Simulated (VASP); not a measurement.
# A single sheet of MnSb2S4: what the settings do to the level below the vacuum, part 2 of 5

Aim: find which settings matter for a slab model of a single sheet of MnSb2S4, and what they cost.

VASP 6.6.1, plane waves and PAW; the level of theory is named at each step.

Still holding for the runs below: The cell holds one magnetic atom, so no antiferromagnetic order fits into it.

So far, highest filled level below the vacuum (eV): step 2 (the base run) 4.69.

### Step 3. Another mesh, mesh points along a 2, k-mesh 2×2×1

Level of this step: PBEsol, spin-polarised from a ferromagnetic start (one magnetic atom a cell); plane waves and PAW (S, Sb, Mn) (VASP).

The mesh decides how well the Fermi level or the band edge is found.

INCAR

```
SYSTEM = MnSb2S4
PREC = Normal
ENCUT = 350
EDIFF = 1E-06
NELM = 120
ISMEAR = 0
SIGMA = 0.05
LREAL = .FALSE.
ALGO = Normal
GGA = PS
NBANDS = 31
ISPIN = 2
MAGMOM = 0 0 0 0 0 0 4
LMAXMIX = 4
LORBIT = 11
LWAVE = .FALSE.
LCHARG = .FALSE.
NCORE = 4
IDIPOL = 3
LDIPOL = .TRUE.
DIPOL = 0.5 0.5 0.5
LVHAR = .TRUE.
LVACPOTAV = .TRUE.
```

POSCAR

```
MnSb2S4
1.0
    6.6217749490      0.0000000000      0.0000000000
    5.5144739990      3.6658532430      0.0000000000
    0.0000000000      0.0000000000     19.7322894801
S Sb Mn
4 2 1
Direct
    0.8304464640      0.8304464640      0.6199123270
    0.1213486480      0.1213486480      0.5283798240
    0.3870434910      0.3870434910      0.4716201760
    0.6779456760      0.6779456760      0.3800876730
    0.4615852900      0.4615852900      0.5893384280
    0.0468068500      0.0468068500      0.4106615720
    0.7541960700      0.7541960700      0.5000000000
```

KPOINTS

```
Automatic mesh
0
Gamma
2 2 1
0 0 0
```

The projector-augmented-wave data sets are S, Sb and Mn (PBE family, release 64).

Launch:

```
$ mpirun -np 4 vasp_std
```

What it wrote:

```text
[banner, memory and clock lines left out]
running    4 mpi-ranks, on    1 nodes
 distrk:  each k-point on    4 cores,    1 groups
 distr:  one band on    4 cores,    1 groups

 POSCAR found type information on POSCAR S SbMn
 POSCAR found :  3 types and       7 ions
 [... a notice as in an earlier step ...]

 LDA part: xc-table for (Slater+PW92), standard interpolation
 POSCAR, INCAR and KPOINTS ok, starting setup
 FFT: planning ... GRIDC
 FFT: planning ... GRID_SOFT
 FFT: planning ... GRID
 WAVECAR not read
 entering main loop
       N       E                     dE             d eps       ncg     rms          rms(c)
DAV:   1     0.277503914778E+03    0.27750E+03   -0.10756E+04   372   0.714E+02
DAV:   2     0.856897143579E+01   -0.26893E+03   -0.25482E+03   488   0.196E+02
DAV:   3    -0.372055286773E+02   -0.45775E+02   -0.44482E+02   488   0.817E+01
DAV:   4    -0.402223229278E+02   -0.30168E+01   -0.29622E+01   571   0.327E+01
DAV:   5    -0.402679578606E+02   -0.45635E-01   -0.45468E-01   520   0.311E+00    0.179E+01
DAV:   6    -0.451020091834E+02   -0.48341E+01   -0.55337E+01   517   0.532E+01    0.430E+01
DAV:   7    -0.372406062999E+02    0.78614E+01   -0.22091E+01   530   0.562E+01    0.135E+01
DAV:   8    -0.378205898230E+02   -0.57998E+00   -0.21995E+00   507   0.713E+00    0.695E+00
DAV:   9    -0.375886437646E+02    0.23195E+00   -0.47306E-01   556   0.624E+00    0.378E+00
DAV:  10    -0.375733504194E+02    0.15293E-01   -0.31249E-01   527   0.582E+00    0.286E+00
DAV:  11    -0.375659590317E+02    0.73914E-02   -0.14479E-01   547   0.303E+00    0.220E+00
DAV:  12    -0.375638688922E+02    0.20901E-02   -0.27701E-02   475   0.113E+00    0.163E+00
DAV:  13    -0.376069368525E+02   -0.43068E-01   -0.41814E-02   555   0.255E+00    0.978E-01
DAV:  14    -0.376520585949E+02   -0.45122E-01   -0.22542E-02   579   0.131E+00    0.635E-01
DAV:  15    -0.377175991130E+02   -0.65541E-01   -0.27532E-02   510   0.163E+00    0.236E-01
DAV:  16    -0.377872552801E+02   -0.69656E-01   -0.30173E-02   562   0.129E+00    0.297E-01
DAV:  17    -0.378180594274E+02   -0.30804E-01   -0.61228E-03   504   0.278E-01    0.362E-01
DAV:  18    -0.378200052658E+02   -0.19458E-02   -0.14119E-03   568   0.493E-01    0.212E-01
DAV:  19    -0.378207058888E+02   -0.70062E-03   -0.52931E-04   586   0.189E-01    0.152E-01
DAV:  20    -0.378210873791E+02   -0.38149E-03   -0.99815E-05   571   0.115E-01    0.115E-01
DAV:  21    -0.378212064269E+02   -0.11905E-03   -0.76924E-05   550   0.110E-01    0.742E-02
DAV:  22    -0.378212309875E+02   -0.24561E-04   -0.19363E-04   533   0.181E-01    0.144E-02
DAV:  23    -0.378212589670E+02   -0.27980E-04   -0.82039E-05   593   0.770E-02    0.125E-02
DAV:  24    -0.378212739745E+02   -0.15007E-04   -0.63182E-06   459   0.201E-02    0.797E-03
DAV:  25    -0.378213042458E+02   -0.30271E-04   -0.63901E-06   516   0.231E-02    0.341E-03
DAV:  26    -0.378213213391E+02   -0.17093E-04   -0.13086E-06   393   0.609E-03    0.195E-03
DAV:  27    -0.378213305070E+02   -0.91679E-05   -0.43098E-07   361   0.262E-03    0.165E-03
DAV:  28    -0.378213402621E+02   -0.97551E-05   -0.43905E-07   366   0.498E-03    0.116E-03
DAV:  29    -0.378213487895E+02   -0.85274E-05   -0.39427E-07   370   0.290E-03    0.701E-04
DAV:  30    -0.378213516134E+02   -0.28239E-05   -0.10187E-07   353   0.178E-03    0.359E-04
DAV:  31    -0.378213533562E+02   -0.17428E-05   -0.51130E-08   315   0.103E-03    0.345E-04
DAV:  32    -0.378213545611E+02   -0.12049E-05   -0.52976E-08   323   0.825E-04    0.443E-04
DAV:  33    -0.378213550398E+02   -0.47872E-06   -0.21977E-08   305   0.631E-04
 [... a notice as in an earlier step ...]

   1 F= -.37821355E+02 E0= -.37821355E+02  d E =-.171865E-10  mag=     5.0000
```

The job ended after 34 s (4 MPI ranks of AMD EPYC 7R43, shared host; peak memory 0.57 GiB).

From OUTCAR (step 3):

```text
 Found      3 irreducible k-points:

   k-points           NKPTS =      3   k-points in BZ     NKDIM =      3   number of bands    NBANDS=     31

   NELECT =      41.0000    total number of electrons

 E-fermi :  -1.0718

 spin component 1
 k-point     1 :       0.0000    0.0000    0.0000
  band No.  band energies     occupation
    ...
     19      -3.2570      1.00000
     20      -2.8045      1.00000
     21      -2.1778      1.00000
     22      -2.0205      1.00000
     23      -1.9557      1.00000
     24      -0.3020      0.00000
     25       0.1270      0.00000
     26       0.2872      0.00000
     27       1.1232      0.00000
     28       1.7606      0.00000
    ...

 k-point     2 :       0.5000   -0.0000    0.0000
  band No.  band energies     occupation
    ...
     19      -3.6108      1.00000
     20      -3.2723      1.00000
     21      -3.1169      1.00000
     22      -2.0085      1.00000
     23      -1.2982      1.00000
     24       0.3721      0.00000
     25       0.8731      0.00000
     26       0.8878      0.00000
     27       1.1355      0.00000
     28       1.6736      0.00000
    ...

 k-point     3 :       0.5000    0.5000    0.0000
  band No.  band energies     occupation
    ...
     19      -3.0457      1.00000
     20      -2.7717      1.00000
     21      -2.2937      1.00000
     22      -1.4191      1.00000
     23      -1.2945      1.00000
     24      -0.2164      0.00000
     25       0.1287      0.00000
     26       0.3985      0.00000
     27       1.1081      0.00000
     28       1.1974      0.00000
    ...

 spin component 2
 k-point     1 :       0.0000    0.0000    0.0000
  band No.  band energies     occupation
    ...
     14      -3.5276      1.00000
     15      -3.2027      1.00000
     16      -3.1059      1.00000
     17      -2.8305      1.00000
     18      -2.0861      1.00000
     19      -0.2070      0.00000
     20      -0.1716      0.00000
     21       0.0525      0.00000
     22       0.1277      0.00000
     23       0.2131      0.00000
    ...

  Total       -4.0857869      0.3503130     -3.7060071     -1.4744916     -0.1377367     -0.4559938
  in kB      -13.6665636      1.1717632    -12.3962366     -4.9320324     -0.4607159     -1.5252554
  external PRESSURE =      -8.2970123 kB  Pullay stress =       0.0000000 kB

 POSITION                                       TOTAL-FORCE (eV/Angst)
 -----------------------------------------------------------------------------------
     10.07851      3.04429     12.23229         0.416396      0.125776     -0.523961
      1.47272      0.44485     10.42614        -0.229692     -0.069380     -0.327711
      4.69726      1.41884      9.30615         0.229692      0.069380      0.327711
      8.22772      2.48525      7.50000        -0.416396     -0.125776      0.523961
      5.60191      1.69210     11.62900        -0.616677     -0.186272     -0.228199
      0.56806      0.17159      8.10329         0.616677      0.186272      0.228199
      9.15311      2.76477      9.86614         0.000000      0.000000     -0.000000
 -----------------------------------------------------------------------------------
    total drift:                                0.000032      0.000010      0.000020

  FREE ENERGIE OF THE ION-ELECTRON SYSTEM (eV)
  ---------------------------------------------------
  free  energy   TOTEN  =       -37.8213550398 eV

  energy  without entropy=      -37.8213550398  energy(sigma->0) =      -37.82135504

 vacuum level on the upper side and lower side of the slab         3.416         3.416

 total charge
# of ion       s       p       d       tot
------------------------------------------
    1        1.353   2.307   0.000   3.660
    2        1.347   2.325   0.000   3.672
    3        1.347   2.325   0.000   3.672
    4        1.353   2.307   0.000   3.660
    5        1.280   0.935   0.064   2.279
    6        1.280   0.935   0.064   2.279
    7        0.232   0.225   4.893   5.350
--------------------------------------------------
tot          8.192  11.361   5.021  24.574

 magnetization (x)
# of ion       s       p       d       tot
------------------------------------------
    1        0.004   0.026   0.000   0.030
    2        0.011   0.034   0.000   0.045
    3        0.011   0.034   0.000   0.045
    4        0.004   0.026   0.000   0.030
    5        0.003   0.028   0.003   0.034
    6        0.003   0.028   0.003   0.034
    7        0.039   0.025   4.180   4.244
--------------------------------------------------
tot          0.072   0.202   4.186   4.461

[... 8 parts as in an earlier step ...]

[... 4 further parts left out ...]
```

A gap read on the k-mesh alone can miss the band edges.

Numbers from this step:

| Quantity | Value |
| --- | --- |
| electronic cycles | 33 |
| free energy (TOTEN) | -37.82 eV |
| Fermi energy | -1.072 eV |
| vacuum levels | 3.416, 3.416 eV |
| ionisation potentials of the upper and lower face | 4.710, 4.710 eV |
| electron affinities of the upper and lower face | 3.932, 3.932 eV |
| highest filled level below the vacuum | 4.710 eV |
| gap on the k-mesh | 0.7788 eV |
| least direct gap on the k-mesh | 0.7788 eV |

Force by atom:

```csv
atom,x (eV/Å),y (eV/Å),z (eV/Å),size
S1,0.416,0.126,-0.524,0.681
S2,-0.230,-0.069,-0.328,0.406
S3,0.230,0.069,0.328,0.406
S4,-0.416,-0.126,0.524,0.681
Sb5,-0.617,-0.186,-0.228,0.683
Sb6,0.617,0.186,0.228,0.683
Mn7,0.000,0.000,0.000,0.000
```

Against the base run its depth below the vacuum changes by +0.02 eV and the energy by +68.3 meV an atom.

### Step 4. Another mesh, mesh points along a 4, k-mesh 4×4×1

INCAR: that of step 3 with these lines changed.

```diff
@@ -17,3 +17,4 @@
 LCHARG = .FALSE.
-NCORE = 4
+KPAR = 2
+NCORE = 2
 IDIPOL = 3
```

POSCAR is that of step 3.

KPOINTS

```
Automatic mesh
0
Gamma
4 4 1
0 0 0
```

Launch:

```
$ mpirun -np 4 vasp_std
```

What it wrote:

```text
[banner, memory and clock lines left out]
running    4 mpi-ranks, on    1 nodes
[...]
[... a notice as in an earlier step ...]

 LDA part: xc-table for (Slater+PW92), standard interpolation
 POSCAR, INCAR and KPOINTS ok, starting setup
[...]
entering main loop
       N       E                     dE             d eps       ncg     rms          rms(c)
DAV:   1     0.273668863988E+03    0.27367E+03   -0.10539E+04   868   0.708E+02
DAV:   2     0.607946277996E+01   -0.26759E+03   -0.25340E+03  1176   0.200E+02
DAV:   3    -0.379052543798E+02   -0.43985E+02   -0.42899E+02  1122   0.808E+01
DAV:   4    -0.405209569897E+02   -0.26157E+01   -0.25848E+01  1309   0.303E+01
[...]
DAV:  29    -0.382926190511E+02   -0.49134E-05   -0.21233E-07   840   0.186E-03    0.285E-04
DAV:  30    -0.382926218570E+02   -0.28059E-05   -0.11350E-07   837   0.125E-03    0.249E-04
DAV:  31    -0.382926225685E+02   -0.71150E-06   -0.24209E-08   722   0.749E-04
 [... a notice as in an earlier step ...]

   1 F= -.38292623E+02 E0= -.38292623E+02  d E =-.102668E-11  mag=     5.0000
```

Elapsed: 85 s, on 4 MPI ranks; peak memory 0.93 GiB; 5.6 min of CPU time.

Parts of OUTCAR (step 4):

```text
  Total       -3.5933982     -3.1243013     -3.2289159     -0.1559206     -0.2237991     -0.7409137
  in kB      -12.0195709    -10.4504870    -10.8004127     -0.5215394     -0.7485863     -2.4782850
  external PRESSURE =     -11.0901569 kB  Pullay stress =       0.0000000 kB

 POSITION                                       TOTAL-FORCE (eV/Angst)
 -----------------------------------------------------------------------------------
     10.07851      3.04429     12.23229         0.221850      0.067012     -0.414071
      1.47272      0.44485     10.42614        -0.152584     -0.046089     -0.345266
      4.69726      1.41884      9.30615         0.152584      0.046089      0.345266
      8.22772      2.48525      7.50000        -0.221850     -0.067012      0.414071
      5.60191      1.69210     11.62900        -0.460894     -0.139217     -0.234309
      0.56806      0.17159      8.10329         0.460894      0.139217      0.234309
      9.15311      2.76477      9.86614         0.000000      0.000000      0.000000
 -----------------------------------------------------------------------------------
    total drift:                                0.000032      0.000010      0.000021

  FREE ENERGIE OF THE ION-ELECTRON SYSTEM (eV)
  ---------------------------------------------------
  free  energy   TOTEN  =       -38.2926225685 eV

  energy  without entropy=      -38.2926225685  energy(sigma->0) =      -38.29262257

 magnetization (x)
# of ion       s       p       d       tot
------------------------------------------
    1        0.004   0.027   0.000   0.031
    2        0.011   0.029   0.000   0.040
    3        0.011   0.029   0.000   0.040
    4        0.004   0.027   0.000   0.031
    5        0.002   0.033   0.003   0.038
    6        0.002   0.033   0.003   0.038
    7        0.035   0.028   4.170   4.232
--------------------------------------------------
tot          0.068   0.207   4.175   4.450

[... 1 part as in an earlier step ...]

[... 2 further parts left out ...]
[key lines of the parts left out:]
E-fermi :  -1.0687
```

Against the base run its depth below the vacuum changes by +0.01 eV and the energy by +1.0 meV an atom.

### Step 5. Another mesh, mesh points along a 10, k-mesh 10×10×1

INCAR: that of step 4 with these lines changed.

```diff
@@ -17,4 +17,3 @@
 LCHARG = .FALSE.
-KPAR = 2
-NCORE = 2
+KPAR = 4
 IDIPOL = 3
```

POSCAR is that of step 4.

KPOINTS

```
Automatic mesh
0
Gamma
10 10 1
0 0 0
```

Launch:

```
$ mpirun -np 4 vasp_std
```

What it wrote:

```text
[banner, memory and clock lines left out]
running    4 mpi-ranks, on    1 nodes
[...]
[... a notice as in an earlier step ...]

 LDA part: xc-table for (Slater+PW92), standard interpolation
 POSCAR, INCAR and KPOINTS ok, starting setup
[...]
entering main loop
       N       E                     dE             d eps       ncg     rms          rms(c)
DAV:   1     0.275291424304E+03    0.27529E+03   -0.10585E+04  3844   0.709E+02
DAV:   2     0.806789299216E+01   -0.26722E+03   -0.25330E+03  4945   0.198E+02
DAV:   3    -0.376233742403E+02   -0.45691E+02   -0.44243E+02  4979   0.820E+01
DAV:   4    -0.404869718421E+02   -0.28636E+01   -0.28283E+01  5648   0.319E+01
[...]
DAV:  29    -0.383008728100E+02   -0.22534E-05   -0.11382E-07  3489   0.204E-03    0.690E-04
DAV:  30    -0.383008744850E+02   -0.16749E-05   -0.71358E-08  3344   0.252E-03    0.312E-04
DAV:  31    -0.383008753850E+02   -0.90001E-06   -0.41904E-08  3288   0.112E-03
 [... a notice as in an earlier step ...]

   1 F= -.38300875E+02 E0= -.38300875E+02  d E =-.302715E-13  mag=     5.0000
```

Wall time 4.3 min (4 MPI ranks); peak memory 2.4 GiB.

From OUTCAR (step 5):

```text
  Total       -3.4849626     -3.3625388     -3.0847725     -0.0406918     -0.2211230     -0.7320541
  in kB      -11.6568642    -11.2473684    -10.3182667     -0.1361101     -0.7396350     -2.4486505
  external PRESSURE =     -11.0741664 kB  Pullay stress =       0.0000000 kB

 POSITION                                       TOTAL-FORCE (eV/Angst)
 -----------------------------------------------------------------------------------
     10.07851      3.04429     12.23229         0.212767      0.064268     -0.395052
      1.47272      0.44485     10.42614        -0.133350     -0.040280     -0.347457
      4.69726      1.41884      9.30615         0.133350      0.040280      0.347457
      8.22772      2.48525      7.50000        -0.212767     -0.064268      0.395052
      5.60191      1.69210     11.62900        -0.452312     -0.136625     -0.218231
      0.56806      0.17159      8.10329         0.452312      0.136625      0.218231
      9.15311      2.76477      9.86614         0.000000     -0.000000      0.000000
 -----------------------------------------------------------------------------------
    total drift:                                0.000032      0.000010      0.000021

  FREE ENERGIE OF THE ION-ELECTRON SYSTEM (eV)
  ---------------------------------------------------
  free  energy   TOTEN  =       -38.3008753850 eV

  energy  without entropy=      -38.3008753850  energy(sigma->0) =      -38.30087538

 magnetization (x)
# of ion       s       p       d       tot
------------------------------------------
    1        0.004   0.028   0.000   0.032
    2        0.011   0.028   0.000   0.039
    3        0.011   0.028   0.000   0.039
    4        0.004   0.028   0.000   0.032
    5        0.002   0.034   0.003   0.038
    6        0.002   0.034   0.003   0.038
    7        0.034   0.028   4.169   4.231
--------------------------------------------------
tot          0.068   0.207   4.174   4.448

[... 1 part as in an earlier step ...]

[... 2 further parts left out ...]
[key lines of the parts left out:]
E-fermi :  -1.0468
```

Against the base run its depth below the vacuum changes by +0.01 eV and the energy by -0.2 meV an atom.

### Step 6. The series together

Times are for 4 MPI ranks of AMD EPYC 7R43, shared host. Results by setting:

```csv
no.,mesh points along a,highest filled level below the vacuum (eV),energy at zero smearing (eV),time,memory (GiB)
1,2,4.710,-37.82,34 s,0.57
2,4,4.709,-38.29,85 s,0.93
3,10,4.704,-38.30,4.3 min,2.4
```

(Part 2 of 5 ends here.)

[Lines on the potential files, build, host, timing and source positions are cut from VASP's logs without a mark.]

[Logs are printed without paths, hosts, clocks, repeated set-up lines and the standing remarks that a program may print on its own settings, such as how far it seeks lower states.]

[Hosts, paths, dates, database ids (printed as entryN), source tags and the programs' standing remarks are cut or masked in the printed files.]

[In band tables of VASP the shares of atoms and orbitals are scaled to a sum of 1 inside the atoms' spheres.]

[Runs that stopped without an error message from VASP are left out.]
